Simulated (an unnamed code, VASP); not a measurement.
# Cross-check of CaF2 (Fluorite) between VASP and the unnamed code

Wanted: the spread between two codes on one cell, functional and k mesh. The cell is taken from a series of runs on this material, whose earlier steps may have relaxed, scaled, displaced or heated it; both programs get it as it stands.

Calculated with the unnamed code; plane waves, with VASP 6.6.1 beside it; HSE06.

### 1. The starting structure

It takes space group Fm-3m (No. 225, cubic). The conventional cell has a = 5.388 Å, b = 5.388 Å, c = 5.388 Å, α = 90.00°, β = 90.00°, γ = 90.00°. Nearest to Ca lie 8 F at 2.33 Å. F has 4 Ca at 2.33 Å nearest. Farther neighbours and most contacts between anions are not listed.

As a file:

```cif
data_structure
_symmetry_space_group_name_H-M 'P 1'
_symmetry_Int_Tables_number 1
_cell_length_a 3.8100
_cell_length_b 3.8100
_cell_length_c 3.8100
_cell_angle_alpha 60.000
_cell_angle_beta 60.000
_cell_angle_gamma 60.000
_cell_volume 39.11
loop_
_atom_site_label
_atom_site_type_symbol
_atom_site_fract_x
_atom_site_fract_y
_atom_site_fract_z
_atom_site_occupancy
Ca1 Ca 0.00000 0.00000 0.00000 1
F2 F 0.25000 0.25000 0.25000 1
F3 F 0.75000 0.75000 0.75000 1
```

### 2. The unnamed code: single point, HSE06

Unnamed-code runs on PAW files that the input asks for by source.

With cell and atoms fixed, the geometry can't cause a difference; cores, projectors, grids and the points listed under the comparison can.

input.yaml

```yaml
crystal:
  lattice:
    - [0.0, 2.69409007, 2.69409007]
    - [2.69409007, 0.0, 2.69409007]
    - [2.69409007, 2.69409007, 0.0]
  atoms:
    - { symbol: Ca, position: [0.0, 0.0, 0.0] }
    - { symbol: F, position: [0.25, 0.25, 0.25] }
    - { symbol: F, position: [0.75, 0.75, 0.75] }
kpoints:
  mp_grid: { grid: [5, 5, 5] }
hamiltonian:
  xc: hse06
  pseudopotentials: { kind: paw, source: dft }
scf:
  occupations: { method: fixed }
  n_extra_bands: 5
  lower_state_search: "off"
  convergence: { dr2_threshold: 1.0e-09 }
output:
  eigenvalues: true
```

The run is started by

```
$ dft run input.yaml --threads 8 --pin off --max-ram 18432MiB --backend cpu --events-out ev --progress --plain --runs-dir out
```

Numbers of over 12 decimals in the logs are rounded to 6 here.

Output:

```text
scf.n_extra_bands = 5 over 12 filled bands (N_el = 24.0): the run solves 17 bands
Engine: dft, aarch64-unknown-linux-gnu
Pseudopotentials: kind: paw
Pseudopotential: Ca, paw, valence charge 10, recommended cutoff 520 eV (normal), Ca.paw
Pseudopotential: F, paw, valence charge 7, recommended cutoff 1050 eV (normal), F.paw
Functional definition: HSE06
  parameter a = 0.25
  parameter omega = 0.11/bohr
  exchange = pbe_x - a*pbe_x_sr(omega) + a*exact_x_sr(omega)
  correlation = pbe_c
davidson cushion auto → on  (no smearing: the cushion is to keep the highest requested band from converging to the state above it; pin scf.eigensolver.cushion to override)
Crystal: 3 atoms, lattice volume = 39.108 Å³
Basis set: ecut = 1050 eV, 2975 PW (Γ)
Bands: 17, of which v1, the nominal top of the filled ones, is band 12 counted from 1 (11 counted from 0)
Symmetry: 48 space group operations
Space group: Fm-3m (ITA 225), of the structure as read, at distance tolerance 3.4e-5 Å
k-points: 10 of 125
Non-local potential: Ca, projectors of the file, l = 0: 2, l = 1: 2, l = 2: 2, l = 3: 1
Non-local potential: F, projectors of the file, l = 0: 2, l = 1: 2, l = 2: 1
PAW form: soft (Blöchl's): semilocal exchange-correlation on the pseudo side does not see the compensation charge
PAW frozen core: Ca, regenerated for the run's functional, and the local potential with it (the file was generated under x = pbe(κ = 0.804, μ = 0.219515), c = pbe(β = 0.066725))
PAW frozen core: F, regenerated for the run's functional, and the local potential with it (the file was generated under x = pbe(κ = 0.804, μ = 0.219515), c = pbe(β = 0.066725))
PAW one-centre angular grid: Ca, 194 points (default); XC on 64 Gauss nodes
PAW one-centre angular grid: F, 110 points (default); XC on 64 Gauss nodes
Initial density: superposition of atomic densities (chi_scale 0.1, normalization cell, long waves kept (reshape's long-wave potential 0.00 eV rms))
Initial wavefunctions: pseudopotential atomic-orbital guess
Functional: x = pbe(κ = 0.804, μ = 0.219515), c = pbe(β = 0.066725), warm-up for x = pbe(κ = 0.804, μ = 0.219515) + 0.25 (exact − pbe) at short range (hse, ω = 0.207870 Å⁻¹), c = pbe(β = 0.066725); HSE06 as pw.x's `hse` composes it (authors' and Libxc's form: `xc: wpbeh`)
SCF iter   1: F=—  HF=-3442.909783 eV  |F-HF|=—  |Δ(HF+E_count)|=         —  Δρ=1.68e-1  dr2=1.05e1  ethr=1.00e-1  ⟨swp⟩=5.6  Hψ=639  notcnv=0
preconditioner: auto → none  [insulator: Δε(μ)=4.420 eV  Ē_g=16.089 eV  n_scr=14 (ndim 8)  ℏωp=27.9 eV  f_vac=0.000]
SCF iter   2: F=—  HF=-3440.673088 eV  |F-HF|=—  |Δ(HF+E_count)|=    2.24e0  Δρ=1.18e-1  dr2=3.28e0  ethr=4.39e-2  ⟨swp⟩=3.8  Hψ=520  notcnv=0
iter 3 solved again at ethr=3.64e-4 eV; its pass at ethr=1.37e-2 eV (dr2=8.75e-2 eV) is discarded
SCF iter   3: F=—  HF=-3439.762226 eV  |F-HF|=—  |Δ(HF+E_count)|=   9.11e-1  Δρ=1.70e-2  dr2=8.71e-2  ethr=3.64e-4  ⟨swp⟩=2.9  Hψ=835  notcnv=0
SCF iter   4: F=—  HF=-3439.778930 eV  |F-HF|=—  |Δ(HF+E_count)|=   1.67e-2  Δρ=7.06e-3  dr2=9.91e-3  ethr=3.63e-4  ⟨swp⟩=3.0  Hψ=427  notcnv=0
SCF iter   5: F=-3439.784766 eV  HF=-3439.785391 eV  |F-HF|=6.25e-4  |Δ(HF+E_count)|=   6.46e-3  Δρ=1.48e-3  dr2=7.49e-4  ethr=4.13e-5  ⟨swp⟩=3.6  Hψ=450  notcnv=0
SCF 1 stopped early in 5 iterations: F = -3439.784766 eV  dr2 = 7.49e-4
  greatest PAW one-centre occupation: 0.895 electrons in one spin orbital (limit 2), on the Ca atom at site 0 (counted from 0), in its partial waves of l = 0
Initial density: handed on by an earlier stage of this run
Initial wavefunctions: those handed on with the density
Functional: x = pbe(κ = 0.804, μ = 0.219515) + 0.25 (exact − pbe) at short range (hse, ω = 0.207870 Å⁻¹), c = pbe(β = 0.066725); HSE06 as pw.x's `hse` composes it (authors' and Libxc's form: `xc: wpbeh`)
Exchange kernel: α = 0.2500, screened, ω = 0.2079 Å⁻¹, Wigner–Seitz truncation, v(0) = 1042.2077 eV·Å³, q-mesh 5×5×5, nearest image of the exchange supercell L = 19.05 Å, pair-density grid 24×24×24, without the augmentation charges, whose exchange is taken in its separable form by FFT convolution over the k-point mesh (sized by the pseudopotential files, 36×36×36 at the most), smooth part of the exact exchange by density-matrix convolution
Frozen-core exchange: fock
SCF iter   1: F=—  HF=-3440.383493 eV  |F-HF|=—  |Δ(HF+E_count)|=         —  Δρ=1.20e-2  dr2=6.24e-2  ethr=3.12e-5  ⟨swp⟩=5.7  Hψ=731  notcnv=0
preconditioner: auto → none  [insulator: Δε(μ)=9.860 eV  Ē_g=22.246 eV  n_scr=14 (ndim 8)  ℏωp=27.9 eV  f_vac=0.107]
SCF iter   2: F=—  HF=-3440.363920 eV  |F-HF|=—  |Δ(HF+E_count)|=   1.96e-2  Δρ=3.77e-3  dr2=5.92e-3  ethr=3.12e-5  ⟨swp⟩=4.0  Hψ=571  notcnv=0
SCF iter   3: F=—  HF=-3440.368594 eV  |F-HF|=—  |Δ(HF+E_count)|=   4.67e-3  Δρ=1.10e-3  dr2=4.45e-4  ethr=2.12e-5  ⟨swp⟩=3.0  Hψ=510  notcnv=0
SCF iter   4: F=—  HF=-3440.368462 eV  |F-HF|=—  |Δ(HF+E_count)|=   1.32e-4  Δρ=3.56e-4  dr2=5.90e-5  ethr=1.53e-6  ⟨swp⟩=3.0  Hψ=430  notcnv=0
SCF iter   5: F=—  HF=-3440.368557 eV  |F-HF|=—  |Δ(HF+E_count)|=   9.47e-5  Δρ=2.81e-4  dr2=1.32e-5  ethr=1.97e-7  ⟨swp⟩=3.8  Hψ=455  notcnv=0
SCF iter   6: F=-3440.368550 eV  HF=-3440.368554 eV  |F-HF|=4.26e-6  |Δ(HF+E_count)|=   2.64e-6  Δρ=1.18e-4  dr2=5.20e-6  ethr=5.26e-8  ⟨swp⟩=3.0  Hψ=423  notcnv=0
SCF 2 stopped early in 6 iterations: F = -3440.368550 eV  dr2 = 5.20e-6
  greatest PAW one-centre occupation: 0.900 electrons in one spin orbital (limit 2), on the Ca atom at site 0 (counted from 0), in its partial waves of l = 0
hybrid outer 1: dexx = +7.597e-3 eV, tail = 1.34e-5 eV
Exchange kernel: α = 0.2500, screened, ω = 0.2079 Å⁻¹, Wigner–Seitz truncation, v(0) = 1042.2077 eV·Å³, q-mesh 5×5×5, nearest image of the exchange supercell L = 19.05 Å, pair-density grid 24×24×24, without the augmentation charges, whose exchange is taken in its separable form by FFT convolution over the k-point mesh (sized by the pseudopotential files, 36×36×36 at the most), smooth part of the exact exchange by density-matrix convolution
Frozen-core exchange: fock
SCF iter   1: F=—  HF=-3440.368499 eV  |F-HF|=—  |Δ(HF+E_count)|=         —  Δρ=3.57e-5  dr2=2.03e-7  ethr=2.80e-7  ⟨swp⟩=2.7  Hψ=392  notcnv=0
preconditioner: auto → none  [insulator: Δε(μ)=9.692 eV  Ē_g=22.040 eV  n_scr=14 (ndim 8)  ℏωp=27.9 eV  f_vac=0.120]
SCF iter   2: F=—  HF=-3440.368500 eV  |F-HF|=—  |Δ(HF+E_count)|=   1.19e-7  Δρ=2.43e-5  dr2=2.50e-7  ethr=6.74e-10  ⟨swp⟩=4.0  Hψ=598  notcnv=0
iter 3 solved again at ethr=3.01e-11 eV; its pass at ethr=6.74e-10 eV (dr2=7.23e-9 eV) is discarded
SCF iter   3: F=—  HF=-3440.368500 eV  |F-HF|=—  |Δ(HF+E_count)|=   8.12e-8  Δρ=6.15e-6  dr2=3.18e-8  ethr=3.01e-11  ⟨swp⟩=2.0  Hψ=908  notcnv=0
SCF iter   4: F=—  HF=-3440.368500 eV  |F-HF|=—  |Δ(HF+E_count)|=   2.38e-7  Δρ=1.86e-5  dr2=7.52e-8  ethr=3.01e-11  ⟨swp⟩=4.4  Hψ=619  notcnv=0
SCF iter   5: F=—  HF=-3440.368500 eV  |F-HF|=—  |Δ(HF+E_count)|=   2.44e-8  Δρ=2.51e-6  dr2=1.64e-9  ethr=3.01e-11  ⟨swp⟩=4.0  Hψ=566  notcnv=0
SCF iter   6: F=-3440.368500 eV  HF=-3440.368500 eV  |F-HF|=7.28e-12  |Δ(HF+E_count)|=  3.54e-10  Δρ=3.14e-7  dr2=1.38e-10  ethr=4.89e-12  ⟨swp⟩=3.0  Hψ=459  notcnv=0
SCF 3 converged in 6 iterations: F = -3440.368500 eV  dr2 = 1.38e-10
hybrid outer 2: dexx = +2.348e-7 eV, tail = 8.01e-10 eV, Δε = 2.88e-3 eV (about 2.83e-5 eV left of the loop's levels)
hybrid SCF converged: 2 outer / 12 inner (+5 warm-up), last move |dexx| = 2.35e-7 eV, tail = 8.01e-10 eV
Stability not checked: this state was not tested for a lower state beside it, because the functional holds exact exchange (a hybrid, or Hartree-Fock), whose exchange loop this test does not read (fock_operator; see scf.lower_state_search)
Free energy (F): -3440.368500 eV
Frozen-core exchange: fock
Harris-Foulkes:  -3440.368500 eV  (|F-HF|=7.28e-12)
Internal energy: -3440.368500 eV  (E = F + TS)
E sigma→0 (E₀):  -3440.368500 eV
Fermi energy:    2.035952 eV
--- Per-component energies (eV) ---
  E_band       = -229.581347
  E_kinetic    = 993.884401
  E_local      = -2422.462732  (includes V_loc(G=0)·N_el)
  E_nonlocal   = 577.561287
  E_hartree    = 629.186146
  E_xc         = -299.599551
  E_vxc        = -370.144467  (∫ρ·V_xc dr)
  E_exx        = -82.588507  (= α·E_x^exact, valence–valence)
  E_paw        = -1180.367729  (= ΣΔE_a)
  E_vpaw       = -101.615248  (= ΣTr[D̂ρ^β])
  E_aug_tail   = 0.000164  (compensation charges beyond the density's cutoff)
  E_ewald      = -1655.768354
  E_core_change = -0.213623  (= ΣΔE_core)
  E_smearing   = -0.000000  (= −TS)
  E_closure    = 0.000000  (closes the sum)
  Σ components = -3440.368500   (vs F -3440.368500, Δ=0.00e0)
--- Band table (eV; the first three rows and the last of 10) ---
  k-point 0: bands = [... 8 lower, -0.2241, 1.8286, 1.8286, 1.8286, 11.7286, 14.0800, 14.0800, 16.5237, ... 1 higher]
  k-point 1: bands = [... 8 lower, 0.1159, 1.4068, 1.6428, 1.6428, 12.6824, 14.1652, 14.1652, 16.1588, ... 1 higher]
  k-point 2: bands = [... 8 lower, 0.6389, 0.8410, 1.2769, 1.2769, 14.2350, 14.3049, 14.3049, 15.6283, ... 1 higher]
  k-point 9: bands = [... 8 lower, 0.7056, 1.1741, 1.7494, 1.8633, 13.1058, 14.7205, 14.9948, 15.1712, ... 1 higher]
```

It took 6.1 s on 8 threads of Arm Neoverse V2, shared host; peak memory 2.9 GiB.

Reading the cycles: dr2 is the Hartree energy of the density residual (eV), the measure of convergence; HF is the Harris–Foulkes estimate of the energy, which meets the free energy F at convergence.

### 3. VASP: single point, HSE06

The same cell, functional and mesh now go to VASP, with its own data sets.

Lines of VASP's logs that name or quote its potential files are left out.

The run reads the wave functions of an earlier VASP run, which isn't shown here.

INCAR

```
SYSTEM = CaF2
PREC = Accurate
ENCUT = 520
EDIFF = 1E-06
NELM = 100
ISMEAR = 0
SIGMA = 0.01
LREAL = .FALSE.
ALGO = Normal
LHFCALC = .TRUE.
AEXX = 0.25
GGA = PE
HFSCREEN = 0.208
LASPH = .TRUE.
NBANDS = 18
PRECFOCK = Fast
LORBIT = 11
LWAVE = .FALSE.
LCHARG = .FALSE.
KPAR = 8
ISIF = 2
```

POSCAR

```
CaF2
1.0
    0.0000000000      2.6940900700      2.6940900700
    2.6940900700      0.0000000000      2.6940900700
    2.6940900700      2.6940900700      0.0000000000
Ca F
1 2
Direct
    0.0000000000      0.0000000000      0.0000000000
    0.2500000000      0.2500000000      0.2500000000
    0.7500000000      0.7500000000      0.7500000000
```

KPOINTS

```
Automatic mesh
0
Gamma
5 5 5
0 0 0
```

The projector-augmented-wave data sets are Ca_sv and F (PBE family, release 64).

The run is started by

```
$ mpirun -np 8 vasp_std
```

Output:

```text
[banner, memory and clock lines left out]
running    8 mpi-ranks, on    1 nodes
 distrk:  each k-point on    1 cores,    8 groups
 distr:  one band on    1 cores,    1 groups

 POSCAR found type information on POSCAR CaF
 POSCAR found :  2 types and       3 ions
|                                                                             |
|           W    W    AA    RRRRR   N    N  II  N    N   GGGG   !!!           |
|           W    W   A  A   R    R  NN   N  II  NN   N  G    G  !!!           |
|           W    W  A    A  R    R  N N  N  II  N N  N  G       !!!           |
|           W WW W  AAAAAA  RRRRR   N  N N  II  N  N N  G  GGG   !            |
|           WW  WW  A    A  R   R   N   NN  II  N   NN  G    G                |
|           W    W  A    A  R    R  N    N  II  N    N   GGGG   !!!           |
|                                                                             |
|     For optimal performance we recommend to set                             |
|       NCORE = 2 up to number-of-cores-per-socket                            |
|     NCORE specifies how many cores store one orbital (NPAR=cpu/NCORE).      |
|     This setting can greatly improve the performance of VASP for DFT.       |
|     The default, NCORE=1 might be grossly inefficient on modern             |
|     multi-core architectures or massively parallel machines. Do your        |
|     Unfortunately you need to use the default for GW and RPA                |
|     calculations (for HF NCORE is supported but not extensively tested      |
|     yet).                                                                   |
|                                                                             |

 LDA part: xc-table for (Slater+PW92), standard interpolation
 found WAVECAR, reading the header
 POSCAR, INCAR and KPOINTS ok, starting setup
 FFT: planning ... GRIDC
 FFT: planning ... GRID_SOFT
 FFT: planning ... GRID
 reading WAVECAR
 the WAVECAR file was read successfully
 initial charge from wavefunction
 entering main loop
       N       E                     dE             d eps       ncg     rms          rms(c)
DAV:   1    -0.205763721334E+02   -0.20576E+02   -0.47985E-01   408   0.769E+00    0.650E-01
DAV:   2    -0.205696627087E+02    0.67094E-02   -0.43862E-02   404   0.227E+00    0.320E-01
DAV:   3    -0.205680041409E+02    0.16586E-02   -0.94234E-03   428   0.845E-01    0.236E-01
DAV:   4    -0.205676305516E+02    0.37359E-03   -0.73135E-04   490   0.240E-01    0.144E-01
DAV:   5    -0.205674201198E+02    0.21043E-03   -0.19454E-04   448   0.135E-01    0.724E-02
DAV:   6    -0.205673622401E+02    0.57880E-04   -0.37168E-05   464   0.647E-02    0.396E-02
DAV:   7    -0.205673423584E+02    0.19882E-04   -0.75088E-06   456   0.321E-02    0.237E-02
DAV:   8    -0.205673366192E+02    0.57392E-05   -0.37143E-06   440   0.198E-02    0.145E-02
DAV:   9    -0.205673352148E+02    0.14044E-05   -0.99891E-07   338   0.117E-02    0.872E-03
DAV:  10    -0.205673349918E+02    0.22300E-06   -0.48163E-07   290   0.761E-03
   1 F= -.20567335E+02 E0= -.20567335E+02  d E =-.628642E-38
```

Hardware: 8 MPI ranks of Intel Xeon Platinum 8259CL at 2.50GHz (Skylake/Cascade Lake), shared host.

OUTCAR, selected parts (step 3):

```text
ion  position               nearest neighbor table
   1  0.000  0.000  0.000-   2 2.33   3 2.33   3 2.33   3 2.33   3 2.33   2 2.33   2 2.33   2 2.33

  LATTYP: Found a face centered cubic cell.
 ALAT       =     5.3881801400

 Subroutine GETGRP returns: Found 48 space group operations
 (whereof 48 operations were pure point group operations)

The static configuration has the point symmetry O_h .

 Found     10 irreducible k-points:

   k-points           NKPTS =     10   k-points in BZ     NKDIM =    125   number of bands    NBANDS=     18

   dimension x,y,z NGX =    28 NGY =   28 NGZ =   28
   dimension x,y,z NGXF=    56 NGYF=   56 NGZF=   56

   ENCUT  =  520.0 eV  38.22 Ry    6.18 a.u.   7.08  7.08  7.08*2*pi/ulx,y,z

   NELECT =      24.0000    total number of electrons

 k-points in reciprocal lattice and weights: Automatic mesh
   0.00000000  0.00000000  0.00000000       0.008
   0.20000000  0.00000000  0.00000000       0.064
   0.40000000  0.00000000  0.00000000       0.064
   0.20000000  0.20000000  0.00000000       0.048
   0.40000000  0.20000000  0.00000000       0.192
  -0.40000000  0.20000000  0.00000000       0.192
  -0.20000000  0.20000000  0.00000000       0.096
   0.40000000  0.40000000  0.00000000       0.048
  -0.40000000  0.40000000  0.00000000       0.096
  -0.40000000  0.40000000  0.20000000       0.192

  exchange ACFDT corr.  =         0.00000000  see jH, gK, PRB 81, 115126

 average (electrostatic) potential at core
       1 -40.4652       2 -69.3792       3 -69.3792

 E-fermi :  -2.3339

 k-point     1 :       0.0000    0.0000    0.0000
  band No.  band energies     occupation
    ...
      8      -4.6929      2.00000
      9      -4.6928      2.00000
     10      -2.6313      2.00000
     11      -2.6313      2.00000
     12      -2.6312      2.00000
     13       7.2439      0.00000
     14       9.6200      0.00000
     15       9.6200      0.00000
     16      12.0751      0.00000
     17      12.0751      0.00000
    ...

 k-point     2 :       0.2000    0.0000    0.0000
  band No.  band energies     occupation
    ...
      8      -4.5006      2.00000
      9      -4.3496      2.00000
     10      -3.0566      2.00000
     11      -2.8176      2.00000
     12      -2.8175      2.00000
     13       8.2006      0.00000
     14       9.7054      0.00000
     15       9.7054      0.00000
     16      11.7087      0.00000
     17      11.9597      0.00000
    ...

 k-point     3 :       0.4000    0.0000    0.0000
  band No.  band energies     occupation
    ...
      8      -4.1113      2.00000
      9      -3.8230      2.00000
     10      -3.6255      2.00000
     11      -3.1831      2.00000
     12      -3.1830      2.00000
     13       9.7640      0.00000
     14       9.8450      0.00000
     15       9.8450      0.00000
     16      11.1683      0.00000
     17      11.7752      0.00000
    ...

  Total        1.1180466      1.1180466      1.1180466      0.0000000      0.0000000      0.0000000
  in kB       45.8040813     45.8040813     45.8040813      0.0000000      0.0000000      0.0000000
  external PRESSURE =      45.8040813 kB  Pullay stress =       0.0000000 kB

  energy-cutoff  :      520.00
  volume of cell :       39.11
      direct lattice vectors                 reciprocal lattice vectors
     0.000000000  2.694090070  2.694090070    -0.185591419  0.185591419  0.185591419
     2.694090070  0.000000000  2.694090070     0.185591419 -0.185591419  0.185591419
     2.694090070  2.694090070  0.000000000     0.185591419  0.185591419 -0.185591419

 POSITION                                       TOTAL-FORCE (eV/Angst)
 -----------------------------------------------------------------------------------
      0.00000      0.00000      0.00000        -0.000000      0.000000      0.000000
      1.34705      1.34705      1.34705         0.000000      0.000000     -0.000000
      4.04114      4.04114      4.04114        -0.000000     -0.000000      0.000000
 -----------------------------------------------------------------------------------
    total drift:                                0.000000      0.000000     -0.000000

  FREE ENERGIE OF THE ION-ELECTRON SYSTEM (eV)
  ---------------------------------------------------
  free  energy   TOTEN  =       -20.5673349918 eV

  energy  without entropy=      -20.5673349918  energy(sigma->0) =      -20.56733499

 total charge
# of ion       s       p       d       tot
------------------------------------------
    1        2.020   5.880   0.198   8.098
    2        1.742   4.437   0.000   6.179
    3        1.742   4.437   0.000   6.179
--------------------------------------------------
tot          5.505  14.754   0.198  20.456

[... 3 further parts left out ...]
```

The run ends at a pressure of 4.58 GPa.

### 4. Differences

Known differences besides the potentials themselves: exact exchange at q = 0 is treated differently, which shows on coarse meshes; VASP keeps PBE cores, the unnamed code makes them for the functional; fixed occupations in the unnamed code, narrow Gaussian smearing in VASP; the cutoff is 1050 eV in the unnamed code and 520 eV in VASP; VASP takes a coarser grid for exact exchange (PRECFOCK = Fast). Total energies have different zeros and are not compared.

The two programs side by side:

| quantity | unnamed code | VASP | difference |
| --- | --- | --- | --- |
| gap on the k mesh (eV) | 9.693 | 9.668 | +0.025 |

A gap on the mesh is an upper bound, since the band edges may lie between its points.

### 5. Results

* difference in gap on the k mesh (single point, HSE06): 0.025 eV

In words: The difference in gap on the k mesh is 0.025 eV (single point, HSE06), within the 0.08 eV picked in this series as the mark of a large difference. Such differences can come from data sets, numerical settings and the points named under the comparisons, not from the functional's error against experiment.

[Lines on the potential files, build, host, timing and source positions are cut from VASP's logs without a mark.]

[Logs are printed without paths, hosts, clocks, repeated set-up lines and the standing remarks that a program may print on its own settings, such as how far it seeks lower states.]

[Hosts, paths, dates, database ids (printed as entryN), source tags and the programs' standing remarks are cut or masked in the printed files.]

[VASP runs that did not converge can be left out without a line of their own.]
